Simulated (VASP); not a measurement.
## V3Pt: magnetic orders

Aim: compare collinear orders of V3Pt. The start is a cell from a database of measured crystal structures.

Method: PBEsol, DFT+U (V d 2 eV), spin-polarised, from parallel moments; plane waves and PAW (Pt, V), in the first sound run; inputs show where later runs differ, in VASP 6.6.1.

Most raw output is cut from this account.

### Step 1. The starting structure

Symmetry: Pm-3m, No. 221, cubic system. The conventional cell has a = 3.918 Å, b = 3.918 Å, c = 3.918 Å, α = 90.00°, β = 90.00°, γ = 90.00°. Nearest to Pt lie 12 V at 2.77 Å. Nearest to V lie 8 V at 2.77 Å and 4 Pt at 2.77 Å. Nearest to V lie 8 V at 2.77 Å and 4 Pt at 2.77 Å. Farther neighbours are not listed.

As a file:

```cif
data_structure
_symmetry_space_group_name_H-M 'Pm-3m'
_symmetry_Int_Tables_number 221
_cell_length_a 3.9180
_cell_length_b 3.9180
_cell_length_c 3.9180
_cell_angle_alpha 90.000
_cell_angle_beta 90.000
_cell_angle_gamma 90.000
_cell_volume 60.14
loop_
_atom_site_label
_atom_site_type_symbol
_atom_site_symmetry_multiplicity
_atom_site_Wyckoff_symbol
_atom_site_fract_x
_atom_site_fract_y
_atom_site_fract_z
_atom_site_occupancy
Pt1 Pt 1 a 0.00000 0.00000 0.00000 1
V1 V 3 c 0.50000 0.50000 0.00000 1
```

### Step 2. Magnetic order, start order fm, signs ++++++

Each run starts from other signs of the moments at the same geometry and cutoff; gentle mixing helps it keep them. Any wave vector in a name is a fraction of the reciprocal vectors of the first cell as typed.

Input file INCAR:

```
SYSTEM = V3Pt
PREC = Accurate
ENCUT = 350
EDIFF = 1E-06
NELM = 150
ISMEAR = 0
SIGMA = 0.1
LREAL = .FALSE.
ALGO = Normal
GGA = PS
NBANDS = 37
ISPIN = 2
MAGMOM = 0 0 2 2 2 2 2 2
LDAU = .TRUE.
LDAUTYPE = 2
LDAUL = -1 2
LDAUU = 0 2
LDAUJ = 0 0
LDAUPRINT = 1
LASPH = .TRUE.
LMAXMIX = 4
LORBIT = 11
LWAVE = .FALSE.
LCHARG = .TRUE.
KPAR = 2
AMIX = 0.2
BMIX = 1E-04
AMIX_MAG = 0.8
BMIX_MAG = 1E-04
```

Input file POSCAR:

```
V3Pt
1.0
    3.9180000000      0.0000000000      0.0000000000
    0.0000000000      3.9180000000      0.0000000000
    0.0000000000      0.0000000000      7.8360000000
Pt V
2 6
Direct
    0.0000000000      0.0000000000      0.0000000000
    0.0000000000      0.0000000000      0.5000000000
    0.5000000000      0.5000000000      0.0000000000
    0.5000000000      0.5000000000      0.5000000000
    0.5000000000      0.0000000000      0.2500000000
    0.5000000000      0.0000000000      0.7500000000
    0.0000000000      0.5000000000      0.2500000000
    0.0000000000      0.5000000000      0.7500000000
```

Input file KPOINTS:

```
Automatic mesh
0
Gamma
5 5 3
0 0 0
```

PAW data sets: Pt and V (PBE family, release 64).

Launch:

```bash
> mpirun -np 2 vasp_std
```

Elapsed: 62 s, on 2 MPI ranks of AMD EPYC 7R43, shared host; peak memory 0.33 GiB; 2 min of CPU time.

The magnetic state follows from one typed start and may not be the lowest. The k-mesh is coarse for a metal. A U on the itinerant d states of such a compound is hard to justify; it moves the bands at the Fermi level and favours large moments. The PAW data sets were made with PBE, which is usual practice but a small mismatch for other functionals. The data set V keeps the semicore shell frozen, which is cheaper and a little less accurate.

This step gave:

| Quantity | Value |
| --- | --- |
| electronic cycles | 20 |
| electrons | 50 |
| free energy (TOTEN) | -59.9855 eV |
| energy at zero smearing | -59.9691 eV |
| Fermi energy | 7.104 eV |
| moment of the cell, from the last line of the log | 8.934 μB |
| metallic | yes |

Spin moment in the PAW sphere by atom:

```tsv
atom	spin moment in the PAW sphere (μB)
Pt1	0.10
Pt2	0.10
V3	1.39
V4	1.39
V5	1.40
V6	1.40
V7	1.40
V8	1.40
```

Spin density in the ac plane at fractional y = 0.000, with atoms of Pt and V within 0.2 Å of it.

Ten even steps from '0' (-0.02 × 1e-1 e/Å³) to '9' (9.60 × 1e-1 e/Å³), each cell a mean:
```
00000000000000
00000000000000
00000000000000
00000012100000
00000256410000
00002589731000
00001368520000
00000024200000
00000001000000
00000000000000
00000000000000
00000000000000
00000000000000
00000000000000
00000000000000
00000012100000
00000256410000
00002589731000
00001368520000
00000024200000
00000001000000
00000000000000
00000000000000
00000000000000
```
Columns run along a (3.9 Å), rows up along c (7.8 Å). Atoms in or near the plane, at fractional coordinates: Pt at (0.00, 0.00), Pt at (0.00, 0.50), V at (0.50, 0.25), V at (0.50, 0.75).

Valence density in the ac plane at fractional y = 0.000, with atoms of Pt and V within 0.2 Å of it. It is the smooth field of the valence electrons, not physical close to the nuclei.

Ten even steps from '0' (0.2 e/Å³) to '9' (3.4 e/Å³), each cell a mean:
```
87420000001257
54210000000135
22100000000012
00000011000000
00000133210000
00000245410000
00000234310000
00000112100000
11000000000001
43210000000123
76410000000246
98520000001368
87420000001257
54210000000135
22100000000012
00000011000000
00000133210000
00000245410000
00000234310000
00000112100000
11000000000001
43210000000123
76410000000246
98520000001368
```
Columns run along a (3.9 Å), rows up along c (7.8 Å). Atoms in or near the plane, at fractional coordinates: Pt at (0.00, 0.00), Pt at (0.00, 0.50), V at (0.50, 0.25), V at (0.50, 0.75).

The largest moment at the end is 1.40 μB, and the moments of the cell sum to 8.93 μB.

### Step 3. Magnetic order, start order AFM 1, signs +-+--+

This step: PBEsol, DFT+U (V d 2 eV), spin-polarised, from moments of both signs; plane waves and PAW (Pt, V) (VASP 6.6.1).

Edit INCAR of step 2 so:

```diff
@@ -12,3 +12,3 @@
 ISPIN = 2
-MAGMOM = 0 0 2 2 2 2 2 2
+MAGMOM = 0 0 2 -2 2 -2 -2 2
 LDAU = .TRUE.
```

POSCAR is that of step 2.

KPOINTS is that of step 2.

Launch:

```bash
> mpirun -np 2 vasp_std
```

Elapsed: 67 s, on 2 MPI ranks; peak memory 0.34 GiB.

This step gave:

```
electronic cycles       : 22
free energy (TOTEN)     : -60.4519 eV
energy at zero smearing : -60.4266 eV
Fermi energy            : 7.132 eV
```

Spin moment in the PAW sphere by atom:

```tsv
atom	spin moment in the PAW sphere (μB)
Pt1	0.01
Pt2	-0.01
V3	1.81
V4	-1.81
V5	1.86
V6	-1.86
V7	-1.86
V8	1.86
```

Force by atom:

```tsv
atom	x (eV/Å)	y (eV/Å)	z (eV/Å)	size
Pt1	0.000	0.000	0.000	0.000
Pt2	0.000	0.000	0.000	0.000
V3	0.000	0.000	0.000	0.000
V4	0.000	0.000	0.000	0.000
V5	0.000	0.000	-0.192	0.192
V6	0.000	0.000	-0.192	0.192
V7	0.000	0.000	0.192	0.192
V8	0.000	0.000	0.192	0.192
```

Spin density in the ac plane at fractional y = 0.000, with atoms of Pt and V within 0.2 Å of it.

Values in e/Å³, 24 rows by 14 columns, each cell a mean:
```
 0.0  0.0  0.0  0.0  0.0  0.0  0.0  0.0  0.0  0.0  0.0  0.0  0.0  0.0
 0.0  0.0  0.0  0.0  0.0  0.0  0.0  0.0  0.0  0.0  0.0  0.0  0.0  0.0
 0.0  0.0  0.0  0.0  0.0  0.0  0.0  0.0  0.0  0.0  0.0  0.0  0.0  0.0
 0.0  0.0  0.0  0.0 -0.1 -0.1 -0.2 -0.2 -0.2 -0.1  0.0  0.0  0.0  0.0
 0.0  0.0  0.0  0.0 -0.1 -0.4 -0.7 -0.8 -0.6 -0.3 -0.1  0.0  0.0  0.0
 0.0  0.0  0.0  0.0 -0.2 -0.6 -1.1 -1.3 -1.0 -0.4 -0.1  0.0  0.0  0.0
 0.0  0.0  0.0  0.0 -0.1 -0.5 -0.9 -1.1 -0.8 -0.3 -0.1  0.0  0.0  0.0
 0.0  0.0  0.0  0.0 -0.1 -0.2 -0.3 -0.4 -0.3 -0.1 -0.1  0.0  0.0  0.0
 0.0  0.0  0.0  0.0  0.0  0.0 -0.1 -0.1 -0.1  0.0  0.0  0.0  0.0  0.0
 0.0  0.0  0.0  0.0  0.0  0.0  0.0  0.0  0.0  0.0  0.0  0.0  0.0  0.0
 0.0  0.0  0.0  0.0  0.0  0.0  0.0  0.0  0.0  0.0  0.0  0.0  0.0  0.0
 0.0  0.0  0.0  0.0  0.0  0.0  0.0  0.0  0.0  0.0  0.0  0.0  0.0  0.0
 0.0  0.0  0.0  0.0  0.0  0.0  0.0  0.0  0.0  0.0  0.0  0.0  0.0  0.0
 0.0  0.0  0.0  0.0  0.0  0.0  0.0  0.0  0.0  0.0  0.0  0.0  0.0  0.0
 0.0  0.0  0.0  0.0  0.0  0.0  0.0  0.0  0.0  0.0  0.0  0.0  0.0  0.0
 0.0  0.0  0.0  0.0  0.1  0.1  0.2  0.2  0.2  0.1  0.0  0.0  0.0  0.0
 0.0  0.0  0.0  0.0  0.1  0.4  0.7  0.8  0.6  0.3  0.1  0.0  0.0  0.0
 0.0  0.0  0.0  0.0  0.2  0.6  1.1  1.3  1.0  0.4  0.1  0.0  0.0  0.0
 0.0  0.0  0.0  0.0  0.1  0.5  0.9  1.1  0.8  0.3  0.1  0.0  0.0  0.0
 0.0  0.0  0.0  0.0  0.1  0.2  0.3  0.4  0.3  0.1  0.1  0.0  0.0  0.0
 0.0  0.0  0.0  0.0  0.0  0.0  0.1  0.1  0.1  0.0  0.0  0.0  0.0  0.0
 0.0  0.0  0.0  0.0  0.0  0.0  0.0  0.0  0.0  0.0  0.0  0.0  0.0  0.0
 0.0  0.0  0.0  0.0  0.0  0.0  0.0  0.0  0.0  0.0  0.0  0.0  0.0  0.0
 0.0  0.0  0.0  0.0  0.0  0.0  0.0  0.0  0.0  0.0  0.0  0.0  0.0  0.0
```
Columns run along a (3.9 Å), rows up along c (7.8 Å). Atoms in or near the plane, at fractional coordinates: Pt at (0.00, 0.00), Pt at (0.00, 0.50), V at (0.50, 0.25), V at (0.50, 0.75).

Valence density in the ac plane at fractional y = 0.000, with atoms of Pt and V within 0.2 Å of it. It is the smooth field of the valence electrons, not physical close to the nuclei.

Values in e/Å³, 24 rows by 14 columns, each cell a mean:
```
3.0 2.5 1.7 0.9 0.4 0.2 0.2 0.2 0.2 0.3 0.5 1.1 2.0 2.7
2.0 1.7 1.1 0.6 0.4 0.2 0.2 0.2 0.2 0.3 0.4 0.8 1.3 1.8
1.0 0.8 0.6 0.4 0.3 0.2 0.2 0.2 0.2 0.2 0.3 0.4 0.7 0.9
0.4 0.3 0.3 0.3 0.3 0.4 0.5 0.5 0.4 0.3 0.3 0.3 0.3 0.3
0.2 0.2 0.2 0.2 0.3 0.7 1.2 1.3 1.1 0.6 0.3 0.2 0.2 0.2
0.2 0.2 0.2 0.2 0.4 1.0 1.7 2.1 1.6 0.7 0.3 0.2 0.2 0.2
0.2 0.2 0.2 0.2 0.3 0.9 1.5 1.7 1.3 0.6 0.3 0.2 0.2 0.2
0.3 0.3 0.3 0.2 0.3 0.5 0.7 0.8 0.7 0.4 0.3 0.2 0.3 0.3
0.6 0.5 0.4 0.3 0.3 0.3 0.3 0.3 0.3 0.3 0.3 0.3 0.5 0.6
1.6 1.4 0.9 0.5 0.3 0.2 0.2 0.2 0.2 0.2 0.4 0.6 1.1 1.4
2.6 2.2 1.5 0.8 0.4 0.2 0.2 0.2 0.2 0.3 0.5 1.0 1.8 2.4
3.4 2.8 1.9 1.0 0.5 0.2 0.2 0.2 0.2 0.3 0.6 1.3 2.2 3.0
3.0 2.5 1.7 0.9 0.4 0.2 0.2 0.2 0.2 0.3 0.5 1.1 2.0 2.7
2.0 1.7 1.1 0.6 0.4 0.2 0.2 0.2 0.2 0.3 0.4 0.8 1.3 1.8
1.0 0.8 0.6 0.4 0.3 0.2 0.2 0.2 0.2 0.2 0.3 0.4 0.7 0.9
0.4 0.3 0.3 0.3 0.3 0.4 0.5 0.5 0.4 0.3 0.3 0.3 0.3 0.3
0.2 0.2 0.2 0.2 0.3 0.7 1.2 1.3 1.1 0.6 0.3 0.2 0.2 0.2
0.2 0.2 0.2 0.2 0.4 1.0 1.7 2.1 1.6 0.7 0.3 0.2 0.2 0.2
0.2 0.2 0.2 0.2 0.3 0.9 1.5 1.7 1.3 0.6 0.3 0.2 0.2 0.2
0.3 0.3 0.3 0.2 0.3 0.5 0.7 0.8 0.7 0.4 0.3 0.2 0.3 0.3
0.6 0.5 0.4 0.3 0.3 0.3 0.3 0.3 0.3 0.3 0.3 0.3 0.5 0.6
1.6 1.4 0.9 0.5 0.3 0.2 0.2 0.2 0.2 0.2 0.4 0.6 1.1 1.4
2.6 2.2 1.5 0.8 0.4 0.2 0.2 0.2 0.2 0.3 0.5 1.0 1.8 2.4
3.4 2.8 1.9 1.0 0.5 0.2 0.2 0.2 0.2 0.3 0.6 1.3 2.2 3.0
```
Columns run along a (3.9 Å), rows up along c (7.8 Å). Atoms in or near the plane, at fractional coordinates: Pt at (0.00, 0.00), Pt at (0.00, 0.50), V at (0.50, 0.25), V at (0.50, 0.75).

The largest moment at the end is 1.86 μB, and the moments of the cell sum to 0.00 μB.

### Step 4. Magnetic order, start order AFM 2, signs +++---

Edit INCAR of step 3 so:

```diff
@@ -12,3 +12,3 @@
 ISPIN = 2
-MAGMOM = 0 0 2 -2 2 -2 -2 2
+MAGMOM = 0 0 2 2 2 -2 -2 -2
 LDAU = .TRUE.
@@ -23,3 +23,3 @@
 LWAVE = .FALSE.
-LCHARG = .TRUE.
+LCHARG = .FALSE.
 KPAR = 2
```

POSCAR is that of step 3.

KPOINTS is that of step 3.

Launch:

```bash
> mpirun -np 2 vasp_std
```

Run time: 1.9 min. Hardware: 2 MPI ranks; peak memory 0.39 GiB.

Spin moment in the PAW sphere by atom:

```tsv
atom	spin moment in the PAW sphere (μB)
Pt1	0.00
Pt2	0.00
V3	1.86
V4	1.86
V5	2.06
V6	-2.16
V7	-1.70
V8	-1.96
```

The largest moment at the end is 2.16 μB, and the moments of the cell sum to -0.04 μB.

### Step 5. Magnetic order, start order AFM 3, signs +-+-+-

Edit INCAR of step 4 so:

```diff
@@ -12,3 +12,3 @@
 ISPIN = 2
-MAGMOM = 0 0 2 2 2 -2 -2 -2
+MAGMOM = 0 0 2 -2 2 -2 2 -2
 LDAU = .TRUE.
```

POSCAR is that of step 4.

KPOINTS is that of step 4.

Launch:

```bash
> mpirun -np 2 vasp_std
```

It took 65 s on 2 MPI ranks; peak memory 0.35 GiB; 2.1 min of CPU time.

Spin moment in the PAW sphere by atom:

```tsv
atom	spin moment in the PAW sphere (μB)
Pt1	0.00
Pt2	0.00
V3	1.86
V4	-1.86
V5	2.00
V6	-2.00
V7	2.00
V8	-2.00
```

The largest moment at the end is 2.00 μB, and the moments of the cell sum to 0.00 μB.

### Step 6. Magnetic order, start order ferri 4, signs +++++-

Edit INCAR of step 5 so:

```diff
@@ -12,3 +12,3 @@
 ISPIN = 2
-MAGMOM = 0 0 2 -2 2 -2 2 -2
+MAGMOM = 0 0 2 2 2 2 2 -2
 LDAU = .TRUE.
```

POSCAR is that of step 5.

KPOINTS is that of step 5.

Launch:

```bash
> mpirun -np 2 vasp_std
```

It took 2.3 min on 2 MPI ranks; peak memory 0.39 GiB; 4.6 min of CPU time.

Spin moment in the PAW sphere by atom:

```tsv
atom	spin moment in the PAW sphere (μB)
Pt1	0.08
Pt2	0.08
V3	2.00
V4	2.00
V5	1.97
V6	2.13
V7	1.72
V8	-1.54
```

The largest moment at the end is 2.13 μB, and the moments of the cell sum to 8.80 μB.

### Step 7. Magnetic order, start order ferri 5, signs +++--+

Edit INCAR of step 6 so:

```diff
@@ -12,3 +12,3 @@
 ISPIN = 2
-MAGMOM = 0 0 2 2 2 2 2 -2
+MAGMOM = 0 0 2 2 2 -2 -2 2
 LDAU = .TRUE.
```

POSCAR is that of step 6.

KPOINTS is that of step 6.

Launch:

```bash
> mpirun -np 2 vasp_std
```

It took 85 s on 2 MPI ranks; peak memory 0.37 GiB.

Spin moment in the PAW sphere by atom:

```tsv
atom	spin moment in the PAW sphere (μB)
Pt1	0.05
Pt2	0.05
V3	2.05
V4	2.05
V5	2.10
V6	-1.73
V7	-1.73
V8	2.10
```

The largest moment at the end is 2.10 μB, and the moments of the cell sum to 5.16 μB.

### Step 8. Magnetic order, start order ferri 6, signs ++++--

Edit INCAR of step 7 so:

```diff
@@ -12,3 +12,3 @@
 ISPIN = 2
-MAGMOM = 0 0 2 2 2 -2 -2 2
+MAGMOM = 0 0 2 2 2 2 -2 -2
 LDAU = .TRUE.
```

POSCAR is that of step 7.

KPOINTS is that of step 7.

Launch:

```bash
> mpirun -np 2 vasp_std
```

The job ended after 1.9 min (2 MPI ranks; peak memory 0.38 GiB; 3.9 min of CPU time).

Spin moment in the PAW sphere by atom:

```tsv
atom	spin moment in the PAW sphere (μB)
Pt1	0.06
Pt2	0.06
V3	2.17
V4	2.17
V5	2.11
V6	2.11
V7	-1.69
V8	-1.69
```

The largest moment at the end is 2.17 μB, and the moments of the cell sum to 5.56 μB.

### Step 9. Side by side

Times are for 2 MPI ranks of AMD EPYC 7R43, shared host. Results by setting:

```tsv
no.	start order	energy at zero smearing less the lowest (eV)	moment of the cell, from the last line of the log (μB)	time	memory (GiB)
1	fm	0.7155	8.934	62 s	0.33
2	afm 1	0.2581	0	67 s	0.34
3	afm 2	0.04330	-0.0438	1.9 min	0.39
4	afm 3	0.1495	0	65 s	0.35
5	ferri 4	0.3908	8.801	2.3 min	0.39
6	ferri 5	0.1534	5.161	85 s	0.37
7	ferri 6	0	5.561	1.9 min	0.38
```

### Step 10. No spin polarisation

This step: PBEsol, DFT+U (V d 2 eV), no spin polarisation; plane waves and PAW (Pt, V) (VASP 6.6.1).

A run without spin shows what magnetism as such gains.

Edit INCAR of step 8 so:

```diff
@@ -10,5 +10,3 @@
 GGA = PS
-NBANDS = 37
-ISPIN = 2
-MAGMOM = 0 0 2 2 2 2 -2 -2
+NBANDS = 33
 LDAU = .TRUE.
```

POSCAR is that of step 8.

KPOINTS is that of step 8.

Launch:

```bash
> mpirun -np 2 vasp_std
```

The job ended after 26 s (2 MPI ranks; peak memory 0.28 GiB; 50 s of CPU time).

This run has no spin polarisation, although V can carry a moment. A U on the itinerant d states of such a compound is hard to justify; it moves the bands at the Fermi level.

Numbers from this step:

* electronic cycles: 17
* free energy (TOTEN): -59.4268 eV
* energy at zero smearing: -59.3962 eV
* Fermi energy: 6.937 eV

Energy at zero smearing: -59.39624 eV.

### Step 11. Summary

This step: collinear magnetic orders, PBEsol, DFT+U (V d 2 eV); plane waves and PAW (VASP 6.6.1).

Derived from the runs above.

This step gave:

| Quantity | Value |
| --- | --- |
| mean moment in the lowest run | 1.989 μB |

Orders, by row:

```tsv
order	signs	energy above the lowest (meV/magnetic atom)	total moment (μB)	mean moment on carriers (μB)	gap on the mesh (eV)	signs at the end, of the atoms given a moment
fm	++++++	119.3	8.935	1.397	0	++++++
afm 1	+-+--+	43.01	0	1.843	0	+-+--+
afm 2	+++---	7.22	-0.04368	1.934	0	+++---
afm 3	+-+-+-	24.92	0	1.954	0	+-+-+-
ferri 4	+++++-	65.13	8.8	1.893	0	+++++-
ferri 5	+++--+	25.56	5.163	1.959	0	+++--+
ferri 6	++++--	0	5.561	1.989	0	++++--
nm		214.7	0	0	0	-
```

### Step 12. Summary of results

- mean moment in the lowest run: 1.99 μB

What this shows: The lowest run started as ferri 6 and holds 1.99 μB on average over the atoms that were given a moment; the next state, from afm 2, lies 7.2 meV a magnetic atom higher. It ends with the signs ++++-- and a net moment of 5.56 μB a cell: opposed moments that don't cancel. The cell was not relaxed for each state; their pressures run from -11.0 to -4.6 GPa, which can move the order. On this k mesh the moments and energy differences of a metal are not converged, and no denser mesh was tried, so the order found is tentative. Only these collinear orders were tried, and their comparison leaves spin-orbit coupling out. U on a cell of metallic elements alone is a test of sensitivity more than a model of the material.

[Lines on the potential files, build, host, timing and source positions are cut from VASP's logs without a mark.]

[Logs are printed without paths, hosts, clocks, repeated set-up lines and the standing remarks that a program may print on its own settings, such as how far it seeks lower states.]

[Hosts, paths, dates, database ids (printed as entryN), source tags and the programs' standing remarks are cut or masked in the printed files.]

[Runs that stopped without an error message from VASP are left out.]

[In band tables of VASP the shares of atoms and orbitals are scaled to a sum of 1 inside the atoms' spheres.]
